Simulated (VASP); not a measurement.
# LiInPt (P-6m2) in VASP: a series of runs, part 2 of 2

VASP 6.6.1. Earlier steps stand in the parts before.

### 4 Relaxation of shape and atoms at fixed volume, PBEsol

INCAR

```
SYSTEM = LiInPt
ALGO = Normal
EDIFF = 1E-7
EDIFFG = -0.01
ENCUT = 750
GGA = PS
GGA_COMPAT = .False.
IBRION = 2
ISIF = 4
ISMEAR = -1
LASPH = .True.
LCHARG = .False.
LREAL = .False.
LWAVE = .False.
NELM = 120
NELMIN = 4
NSW = 50
PREC = Accurate
SIGMA = 0.05
```

KPOINTS

```
k-points
0
Gamma
  9 9 12
  0 0 0
```

POSCAR

```
LiInPt
1.0
    4.2057145202      0.0000000000      0.0000000000
   -2.1028572601      3.6422556156      0.0000000000
    0.0000000000      0.0000000000      2.7665935081
Li In Pt
1 1 1
Direct
    0.0000000000      0.0000000000      0.0000000000
    0.3333333333      0.6666666667      0.5000000000
    0.6666666667      0.3333333333      0.0000000000
```

Potentials or basis: VASP PAW PBE potentials, release 64 (Li_sv, In_d, Pt).

Command:

```console
$ cat potpaw_PBE.64/Li_sv/POTCAR potpaw_PBE.64/In_d/POTCAR potpaw_PBE.64/Pt/POTCAR > POTCAR
$ mpirun -np 1 vasp_std > vasp.out
```

OUTCAR:

```text
SYSTEM = LiInPt
   EDIFF = 1E-7
   EDIFFG = -0.01
   ENCUT = 750
   GGA = PS
   IBRION = 2
   ISIF = 4
   ISMEAR = -1
   LASPH = .True.
   LREAL = .False.
   NELM = 120
   NELMIN = 4
   NSW = 50
   PREC = Accurate

 ion  position               nearest neighbor table
   1  0.000  0.000  0.000-   3 2.43   3 2.43   3 2.43   2 2.79   2 2.79   2 2.79   2 2.79   2 2.79
                             2 2.79
   2  0.333  0.667  0.500-   1 2.79   1 2.79   3 2.79   3 2.79   3 2.79   3 2.79   1 2.79   1 2.79
[... 729 lines left out ...]
  FORCE on cell =-STRESS in cart. coord.  units (eV):
  Direction    XX          YY          ZZ          XY          YZ          ZX
  --------------------------------------------------------------------------------------
  -------------------------------------------------------------------------------------
  Total        4.1849303      4.1849303      4.2097642      0.0000000     -0.0000000      0.0000000
  in kB      158.2133939    158.2133939    159.1522500      0.0000000     -0.0000000      0.0000000
  external PRESSURE =     158.5263459 kB  Pullay stress =       0.0000000 kB

 VOLUME and BASIS-vectors are now :
 -----------------------------------------------------------------------------
  energy-cutoff  :      750.00
  volume of cell :       42.38
      direct lattice vectors                 reciprocal lattice vectors
     4.209733152  0.000000000 -0.000000000     0.237544748  0.137146524  0.000000000
    -2.104866576  3.645735853 -0.000000000    -0.000000000  0.274293048  0.000000000
     0.000000000  0.000000000  2.761314022     0.000000000  0.000000000  0.362146425

 POSITION                                       TOTAL-FORCE (eV/Angst)
 -----------------------------------------------------------------------------------
      4.20973      0.00000     -0.00000         0.000000      0.000000      0.000000
     -0.00000      2.43049      1.38066         0.000000      0.000000     -0.000000
      2.10487      1.21525     -0.00000        -0.000000     -0.000000      0.000000
 -----------------------------------------------------------------------------------
    total drift:                                0.000000     -0.000000     -0.000000

  FREE ENERGIE OF THE ION-ELECTRON SYSTEM (eV)
  ---------------------------------------------------
  free  energy   TOTEN  =       -13.2648743668 eV

  energy  without entropy=      -13.2580953280  energy(sigma->0) =      -13.26148485

 reached required accuracy - stopping structural energy minimisation
```

OSZICAR:

```text
N       E                     dE             d eps       ncg     rms          rms(c)
DAV:   1     0.212519440410E+03    0.21252E+03   -0.16041E+04  2856   0.259E+03
[... 15 lines left out ...]
DAV:   1    -0.132657976214E+02   -0.10655E-02   -0.42964E-02  3428   0.200E+00    0.164E-01
DAV:   2    -0.132651486555E+02    0.64897E-03   -0.92002E-04  3760   0.273E-01    0.954E-02
DAV:   3    -0.132648839387E+02    0.26472E-03   -0.41879E-04  3725   0.172E-01    0.245E-02
DAV:   4    -0.132648751494E+02    0.87893E-05   -0.45310E-05  4214   0.529E-02    0.202E-02
DAV:   5    -0.132648748492E+02    0.30010E-06   -0.26345E-06  3559   0.126E-02    0.147E-02
DAV:   6    -0.132648743563E+02    0.49297E-06   -0.55325E-07  3896   0.838E-03    0.193E-03
DAV:   7    -0.132648743668E+02   -0.10573E-07   -0.28587E-08  1668   0.181E-03
   2 F= -.13264874E+02 E0= -.13261485E+02  d E =-.142368E-03
```

Run time: 85 s. Hardware: 1 thread of Intel Xeon 6975P-C (Granite Rapids), shared host; peak memory 0.29 GiB.

What came out:

| Quantity | Value |
| --- | --- |
| Free energy | -13.2649 eV |
| Energy gained by relaxing | 0.0 meV/atom |
| Ionic steps | 2 |
| Pressure after relaxing | 15.9 GPa |
| Band gap on the k mesh | zero (bands 13 and 14 overlap by 5.34 eV) |

Step by step:
| step | energy change (eV) | largest force (eV/Å) | pressure (GPa) | volume (Å³) |
| --- | --- | --- | --- | --- |
| 1 | 0.0000 | 0.0000 | 15.79 | 42.38 |
| 2 | -0.0001 | 0.0000 | 15.85 | 42.38 |

Final structure:
```yaml
crystal:
  lattice:
    - [4.20973, 0.00000, 0.00000]
    - [-2.10487, 3.64574, 0.00000]
    - [0.00000, 0.00000, 2.76131]
  atoms:
    - { symbol: Li, position: [0.00000, 0.00000, 0.00000] }
    - { symbol: In, position: [0.33333, 0.66667, 0.50000] }
    - { symbol: Pt, position: [0.66667, 0.33333, 0.00000] }
```

Levels at points of the mesh, in eV from the Fermi level:
```tsv
k point	band 10	band 11	band 12	band 13	band 14	band 15	band 16	band 17
(0.00, 0.00, 0.00)	-4.91	-1.84	-1.84	2.32	2.32	4.01	5.12	5.12
(0.00, 0.00, 0.50)	-4.36	-3.29	-3.29	1.05	5.51	5.51	6.84	6.93
```

Caveat: the PAW data sets were made with another functional, which shifts forces and pressure a little; spin-orbit coupling is left out, which moves the levels of the heavy elements.

### 5 Relaxation of shape and atoms at fixed volume, PBEsol

This run uses another cell than the first one, of 16.62 Å³/atom.

INCAR

```
SYSTEM = LiInPt
ALGO = Normal ; EDIFF = 1E-7
EDIFFG = -0.01 ; ENCUT = 750
GGA = PS ; GGA_COMPAT = .False.
IBRION = 2 ; ISIF = 4
ISMEAR = -1 ; LASPH = .True.
LCHARG = .False. ; LREAL = .False.
LWAVE = .False. ; NELM = 120
NELMIN = 4 ; NSW = 50
PREC = Accurate ; SIGMA = 0.05
```

KPOINTS is that of step 4.

POSCAR

```
LiInPt
1.0
    4.4398348378      0.0000000000      0.0000000000
   -2.2199174189      3.8450097581      0.0000000000
    0.0000000000      0.0000000000      2.9206020000
Li In Pt
1 1 1
Direct
    0.0000000000      0.0000000000      0.0000000000
    0.3333333333      0.6666666667      0.5000000000
    0.6666666667      0.3333333333      0.0000000000
```

Command:

```console
$ cat potpaw_PBE.64/Li_sv/POTCAR potpaw_PBE.64/In_d/POTCAR potpaw_PBE.64/Pt/POTCAR > POTCAR
$ mpirun -np 1 vasp_std > vasp.out
```

Run time: 2.3 min. Hardware: 1 thread of Intel Xeon 6975P-C (Granite Rapids), shared host; peak memory 0.3 GiB.

The run converged. Its results:

```yaml
Free_energy: -13.4383 eV
Energy_gained_by_relaxing: 2.1 meV/atom
Ionic_steps: 3
Pressure_after_relaxing: -5.2 GPa
Band_gap_on_the_k_mesh: zero (bands 13 and 14 overlap by 4.48 eV)
```

The path:
| step | energy change (eV) | largest force (eV/Å) | pressure (GPa) | volume (Å³) |
| --- | --- | --- | --- | --- |
| 1 | 0.0000 | 0.0000 | -5.41 | 49.86 |
| 2 | -0.0059 | 0.0000 | -5.25 | 49.86 |
| 3 | -0.0062 | 0.0000 | -5.24 | 49.86 |

Final structure:
```yaml
crystal:
  lattice:
    - [4.46754, 0.00000, 0.00000]
    - [-2.23377, 3.86901, 0.00000]
    - [0.00000, 0.00000, 2.88449]
  atoms:
    - { symbol: Li, position: [0.00000, 0.00000, 0.00000] }
    - { symbol: In, position: [0.33333, 0.66667, 0.50000] }
    - { symbol: Pt, position: [0.66667, 0.33333, 0.00000] }
```

Levels at points of the mesh, in eV from the Fermi level:
| k point | band 9 | band 10 | band 11 | band 12 | band 13 | band 14 | band 15 | band 16 | band 17 |
| --- | --- | --- | --- | --- | --- | --- | --- | --- | --- |
| (0.00, 0.00, 0.00) | -4.01 | -4.01 | -1.54 | -1.54 | 2.06 | 2.06 | 2.74 | 4.40 | 4.40 |
| (0.00, 0.00, 0.50) | -3.63 | -3.63 | -2.74 | -2.74 | 0.77 | 5.10 | 5.10 | 6.13 | 6.35 |

Caveat: the PAW data sets were made with another functional, which shifts forces and pressure a little; spin-orbit coupling is left out, which moves the levels of the heavy elements.

### 6 Overview

```tsv
task	cell	gap on the mesh (eV)	pressure (GPa)
single point	a = 4.208, b = 4.208, c = 2.763 Å, angles 90.0, 90.0, 120.0°, 3 atoms	none	15.8
single point	a = 4.467, b = 4.467, c = 2.885 Å, angles 90.0, 90.0, 120.0°, 3 atoms	none	-5.2
relaxation of shape and atoms at fixed volume	relaxed from a = 4.206, b = 4.206, c = 2.767 Å, angles 90.0, 90.0, 120.0°, 3 atoms	none	15.9
relaxation of shape and atoms at fixed volume	relaxed from a = 4.440, b = 4.440, c = 2.921 Å, angles 90.0, 90.0, 120.0°, 3 atoms	none	-5.2
```

Alike in all rows: level PBEsol; potentials or basis VASP PAW PBE potentials, release 64 (Li_sv, In_d, Pt); no spin polarisation; k mesh 9 × 9 × 12; cutoff (eV) 750; smearing fermi-dirac 0.05 eV.

Caveats: the PAW data sets were made with another functional, which shifts forces and pressure a little; spin-orbit coupling is left out, which moves the levels of the heavy elements; the cell stands under pressure (at least some runs); the cell stands under tension (at least some runs).

Absolute energies hang on the potentials; compare differences alone.
